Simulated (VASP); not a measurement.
# Ta8NO20 (a cell with a defect) in VASP: notebook, part 2 of 2

VASP 6.6.1.

### Step 4. Single point, PBEsol

INCAR reads:

```
PREC = Accurate
ENCUT = 520
EDIFF = 1E-6
ISMEAR = 0
SIGMA = 0.01
LREAL = False
LASPH = True
NELM = 120
ALGO = Normal
ISIF = 2
LWAVE = False
LCHARG = True
GGA = PS
LELF = True
LVHAR = True
NBANDS = 126
NELECT = 214.0
GGA_COMPAT = False
```

KPOINTS reads:

```
Automatic mesh
0
Gamma
  1 1 1
  0.25 0.25 0.25
```

POSCAR reads:

```
Ta8NO20
1.0
    0.0000000000     11.9846651819      3.5696847681
    5.7020527302      0.0000000000      3.5696847681
    5.7020527302     11.9846651819      0.0000000000
Ta O N
8 20 1
Direct
    0.1083842715      0.4115616826      0.7412409367
    0.6121252997      0.9056351770      0.2416800133
    0.4055893797      0.1165605178      0.7313031666
    0.9065517811      0.6099707664      0.2314584441
    0.2593358123      0.2658508978      0.3831975718
    0.7546635672      0.7588544823      0.8867039284
    0.2671082682      0.2559110962      0.0884000871
    0.7607975991      0.7562294940      0.5926463002
    0.3213041165      0.6983583890      0.5596307423
    0.8361978156      0.1795866271      0.0559181557
    0.1959155096      0.8230951324      0.9152195795
    0.7075237623      0.3109027398      0.4114449517
    0.4325774780      0.5841042555      0.1724596000
    0.9453427108      0.0764935529      0.6678888902
    0.0796313881      0.9384596300      0.2955108838
    0.5874693311      0.4346619293      0.7926941778
    0.4375722366      0.1036224645      0.3002695172
    0.8770190838      0.5995649473      0.9164815139
    0.0981216259      0.4345951948      0.1694180514
    0.5816947699      0.9205084722      0.6789711354
    0.2088662212      0.3214761478      0.5582607698
    0.6636860011      0.8506855949      0.0814194023
    0.3239132559      0.2004310683      0.9036550816
    0.8163720088      0.6962639648      0.4070491300
    0.2750729679      0.2670569252      0.7203977147
    0.7576754709      0.7352193072      0.2331966233
    0.2676881328      0.2498839935      0.2317447322
    0.7521788189      0.7712104297      0.7375975621
   -0.0726296842      0.5554961198      0.7739803372
```

Started as:

```
$ cat potpaw_PBE.64/Ta_pv/POTCAR potpaw_PBE.64/O/POTCAR potpaw_PBE.64/N/POTCAR > POTCAR
$ mpirun -np 1 vasp_std > vasp.out
```

Run time: 20 min. Hardware: 1 thread of AMD EPYC 7R13, shared host; peak memory 0.97 GiB.

Results (log left out):

```yaml
Free_energy: -285.7350 eV
Largest_force: 0.266 eV/Å
```

Forces on the atoms (eV/Å):
```
Ta   0.053  0.032 -0.047
Ta   0.127  0.085 -0.065
Ta  -0.132 -0.020 -0.034
Ta  -0.155 -0.040 -0.014
Ta   0.101 -0.063 -0.023
Ta   0.066 -0.080 -0.051
Ta  -0.125  0.013 -0.024
Ta  -0.166  0.014 -0.025
O    0.092  0.078  0.019
O    0.038  0.030  0.043
O   -0.067 -0.029  0.015
O   -0.088 -0.029 -0.008
O    0.091 -0.055  0.040
O    0.056 -0.042  0.005
O   -0.078  0.037  0.008
O   -0.079  0.034  0.003
O   -0.118  0.096 -0.002
O    0.131  0.227  0.043
O    0.141 -0.086  0.019
O    0.151 -0.099  0.003
O   -0.121 -0.027  0.006
O   -0.154 -0.155  0.037
O    0.137  0.099  0.020
O    0.186  0.103  0.021
O    0.023 -0.053  0.014
O    0.002 -0.010 -0.008
O    0.012  0.040  0.001
O    0.039  0.051  0.015
N   -0.164 -0.150 -0.010
```

Levels at points of the mesh, in eV from the Fermi level:
| k point | band 103 | band 104 | band 105 | band 106 | band 107 | band 108 | band 109 | band 110 | band 111 | band 112 |
| --- | --- | --- | --- | --- | --- | --- | --- | --- | --- | --- |
| (0.25, 0.25, 0.25) | -1.83 | -1.59 | -1.42 | -1.38 | -0.07 | 2.23 | 2.32 | 2.37 | 2.76 | 2.95 |

Caveat: the k points lie up to 1.07 Å⁻¹ apart; the cell carries a net charge on a neutralising background, which shifts energy and pressure; the cell is charged against a uniform background, so pressure and absolute levels hang on convention; the PAW data sets were made with another functional, which shifts forces and pressure a little; spin-orbit coupling is left out, which moves the levels of the heavy elements.

### Step 5. Single point, PBEsol

INCAR reads:

```
PREC     = Accurate       # precision mode
ENCUT    = 520            # plane-wave cutoff, eV
EDIFF    = 1E-6           # SCF threshold, eV
ISMEAR   = 0              # smearing method
SIGMA    = 0.01           # smearing width, eV
LREAL    = F              # projectors in reciprocal space
LASPH    = T              # aspherical terms in the spheres
NELM     = 120            # most SCF steps
ALGO     = Normal         # electronic algorithm
ISIF     = 2              # what is computed and relaxed
LWAVE    = F              # write WAVECAR
LCHARG   = T              # write CHGCAR
GGA      = PS             # functional
LELF     = T              # ELF
LVHAR    = T            
NELECT   = 212.0        
NBANDS   = 126            # bands
GGA_COMPAT= F
```

KPOINTS is that of step 4.

POSCAR reads:

```
Ta8NO20
1.0
    0.0000000000     11.9846651819      3.5696847681
    5.7020527302      0.0000000000      3.5696847681
    5.7020527302     11.9846651819      0.0000000000
Ta O N
8 20 1
Direct
    0.1070016113      0.3757616984      0.7587094720
    0.6108385004      0.8866066480      0.2479348652
    0.3989826694      0.0944533273      0.7474817978
    0.9009624094      0.6003316015      0.2416355179
    0.2402840223      0.2631716790      0.3980588453
    0.7796699664      0.8085974125      0.8529025163
    0.2496415109      0.2402820297      0.1070281591
    0.7602432766      0.7495157674      0.5943889717
    0.3389596483      0.6528611625      0.5601217179
    0.7814365003      0.2060169976      0.0732283555
    0.2019769947      0.7947216238      0.9249569297
    0.6665646071      0.3280283434      0.4360871746
    0.4820941169      0.5424550954      0.1530703186
    0.9066176345      0.1335318284      0.6926670222
    0.0807470150      0.9177846369      0.3087064668
    0.5632631531      0.4381669751      0.8181688298
    0.3248299928      0.0021047697      0.4092611305
    0.9850485230      0.6496061171      0.7601776305
    0.0578300735      0.3925959124      0.2059304010
    0.6060535449      0.9384491902      0.6559754847
    0.1872478955      0.3103860748      0.5815948286
    0.6904442960      0.8299836298      0.0679915825
    0.3171768026      0.1768701352      0.9197861236
    0.8176120811      0.6860889888      0.4135856260
    0.2083267648      0.2013889488      0.7947481119
    0.7900911931      0.7786139270      0.2045499434
    0.2426711087      0.2489697583      0.2564964819
    0.7417730648      0.7756525094      0.7501308184
    0.1293600227      0.8092542117      0.5444638764
```

Started as:

```
$ cat potpaw_PBE.64/Ta_pv/POTCAR potpaw_PBE.64/O/POTCAR potpaw_PBE.64/N/POTCAR > POTCAR
$ mpirun -np 1 vasp_std > vasp.out
```

It took 18 min on 1 thread of AMD EPYC 7R13, shared host; peak memory 0.97 GiB.

The run converged. Its results:

| Property | Result |
| --- | --- |
| Free energy | -286.6709 eV |
| Largest force | 0.264 eV/Å |

Forces on the atoms (eV/Å):
```
Ta   0.197 -0.022  0.001
Ta   0.197  0.052  0.033
Ta  -0.096 -0.058 -0.027
Ta  -0.113 -0.072 -0.039
Ta   0.111  0.054  0.021
Ta   0.036  0.034 -0.050
Ta  -0.095  0.044 -0.021
Ta  -0.122  0.046 -0.045
O    0.051  0.041  0.008
O    0.084 -0.015  0.003
O   -0.086 -0.017  0.019
O   -0.050 -0.059  0.008
O    0.013 -0.001  0.076
O    0.122 -0.068  0.001
O   -0.080  0.055  0.010
O   -0.059  0.035  0.009
O   -0.160  0.070 -0.026
O    0.034  0.181 -0.188
O    0.113 -0.077 -0.002
O    0.105 -0.100  0.031
O   -0.184 -0.127  0.016
O   -0.083 -0.101 -0.001
O    0.140  0.093  0.027
O    0.157  0.082  0.024
O   -0.048  0.075 -0.030
O   -0.052  0.079  0.029
O   -0.026 -0.027 -0.005
O   -0.008 -0.050 -0.019
N   -0.096 -0.145  0.138
```

Levels at points of the mesh, in eV from the Fermi level:
```
           k point  band 103  band 104  band 105  band 106  band 107  band 108  band 109  band 110
(0.25, 0.25, 0.25)     -1.06     -0.69     -0.51     -0.08      2.79      3.02      3.06      3.21
```

Caveat: the k points lie up to 1.07 Å⁻¹ apart; the cell carries a net charge on a neutralising background, which shifts energy and pressure; the cell is charged against a uniform background, so pressure and absolute levels hang on convention; the PAW data sets were made with another functional, which shifts forces and pressure a little; spin-orbit coupling is left out, which moves the levels of the heavy elements.

### Step 6. Single point, PBEsol, collinear spin

INCAR reads:

```
SYSTEM = Ta8NO20
  PREC = Accurate
  ENCUT = 520
  EDIFF = 1E-6
  ISMEAR = 0
  SIGMA = 0.01
  LREAL = .FALSE.
  LASPH = .TRUE.
  NELM = 200
  ALGO = Normal
  ISIF = 2
  LWAVE = .FALSE.
  LCHARG = .FALSE.
  ISPIN = 2
  MAGMOM = 0 0 0 0 0 -0.01 0 0 0 0 0 0 0 0.02 0 0 0.02 0.18 0 0 0 0 0 0 0 0 0 0.02 0.37
  LORBIT = 11
  NUPDOWN = 1.0
  LMAXMIX = 4
  GGA = PS
  NBANDS = 130
  GGA_COMPAT = .FALSE.
```

KPOINTS is that of step 5.

POSCAR reads:

```
Ta8NO20
1.0
    0.0000000000     11.9846651800      3.5696847700
    5.7020527300      0.0000000000      3.5696847700
    5.7020527300     11.9846651800      0.0000000000
Ta O N
8 20 1
Direct
    0.1193820728      0.3883177341      0.7453890613
    0.6090825569      0.8999664562      0.2437017699
    0.4060963991      0.1012416129      0.7410694120
    0.8988187896      0.6056447889      0.2415613700
    0.2609266128      0.2687624658      0.3839651672
    0.7593413255      0.7958949836      0.8678178468
    0.2616150754      0.2489502232      0.0991868108
    0.7558261521      0.7479436842      0.6005990944
    0.3090503224      0.6933869317      0.5646505291
    0.8232109285      0.1842154016      0.0636355241
    0.1828929483      0.8237857407      0.9261020329
    0.6930534419      0.3119161503      0.4232720771
    0.4451137008      0.5763939668      0.1779600256
    0.9304712672      0.1104806995      0.6810416280
    0.0708267919      0.9306635899      0.3189458325
    0.5833435506      0.4305824538      0.8103340143
    0.4374236852      0.0939921537      0.2914449191
    0.8952322871      0.5551465278      0.8413831958
    0.0966560848      0.4225774445      0.1638701777
    0.5832309914      0.9051035963      0.6654327626
    0.2050021523      0.2948622054      0.5751305817
    0.7090938786      0.8252249358      0.0579404531
    0.3389193733      0.1692255612      0.9098090735
    0.8273751156      0.6768929322      0.4115289879
    0.2599852865      0.2671205537      0.7497770508
    0.7388055326      0.7447064943      0.2613335513
    0.2485943023      0.2622775056      0.2501080135
    0.6993590162      0.8043358990      0.7750889385
    0.0190193582      0.6926383073      0.6377590986
```

Potentials or basis: VASP PAW PBE potentials, release 64 (Ta_pv, O, N).

Started as:

```
$ cat potpaw_PBE.64/Ta_pv/POTCAR potpaw_PBE.64/O/POTCAR potpaw_PBE.64/N/POTCAR > POTCAR
$ mpirun -np 1 vasp_std > vasp.out
```

Wall time 38 min (1 thread of AMD EPYC 7R13, shared host); peak memory 1.5 GiB.

The run converged. Its results:

| Property | Result |
| --- | --- |
| Free energy | -286.3789 eV |
| Pressure | 1.4 GPa |
| Largest force | 0.324 eV/Å |
| Net moment | 1.00 μB per cell |
| Site moments | Ta +0.01, -0.00, +0.00, -0.02 (each value once); O +0.00, -0.00, +0.02, +0.01, +0.20 (each value once); N +0.47 μB |
| Valence electrons inside the program's atomic spheres | Ta 9.05, 8.98, 9.03, 9.00, 8.99, 8.95, 9.01 (each value once); O 5.07, 5.08, 5.03, 5.06, 5.10 (each value once); N 3.59 |

Forces in eV/Å, atoms in the order of the input:
```
Ta   0.159  0.006 -0.027
Ta   0.097  0.066 -0.004
Ta  -0.090 -0.038 -0.028
Ta  -0.141 -0.026 -0.010
Ta   0.069 -0.012  0.022
Ta   0.049  0.087 -0.010
Ta  -0.135  0.039 -0.027
Ta  -0.111  0.054 -0.019
O    0.076  0.021  0.015
O    0.073  0.031  0.017
O   -0.068 -0.040  0.005
O   -0.071 -0.050  0.009
O    0.057 -0.066  0.017
O    0.106 -0.055  0.003
O   -0.065  0.056  0.025
O   -0.074  0.039 -0.019
O   -0.120  0.078 -0.016
O    0.036  0.223 -0.186
O    0.136 -0.118  0.019
O    0.092 -0.116 -0.012
O   -0.154 -0.085 -0.010
O   -0.125 -0.095 -0.005
O    0.123  0.106  0.025
O    0.142  0.109  0.013
O   -0.017  0.043  0.018
O    0.036 -0.018 -0.013
O    0.017  0.016 -0.002
O    0.032 -0.043 -0.008
N   -0.130 -0.212  0.208
```

Stress tensor (GPa, compression positive):
```
 1.21 -0.91  0.20
-0.91  1.61 -0.13
 0.20 -0.13  1.34
```

Caveat: the k points lie up to 1.07 Å⁻¹ apart; the PAW data sets were made with another functional, which shifts forces and pressure a little; spin-orbit coupling is left out, which moves the levels of the heavy elements; the total moment is fixed, so each spin has its own Fermi level.
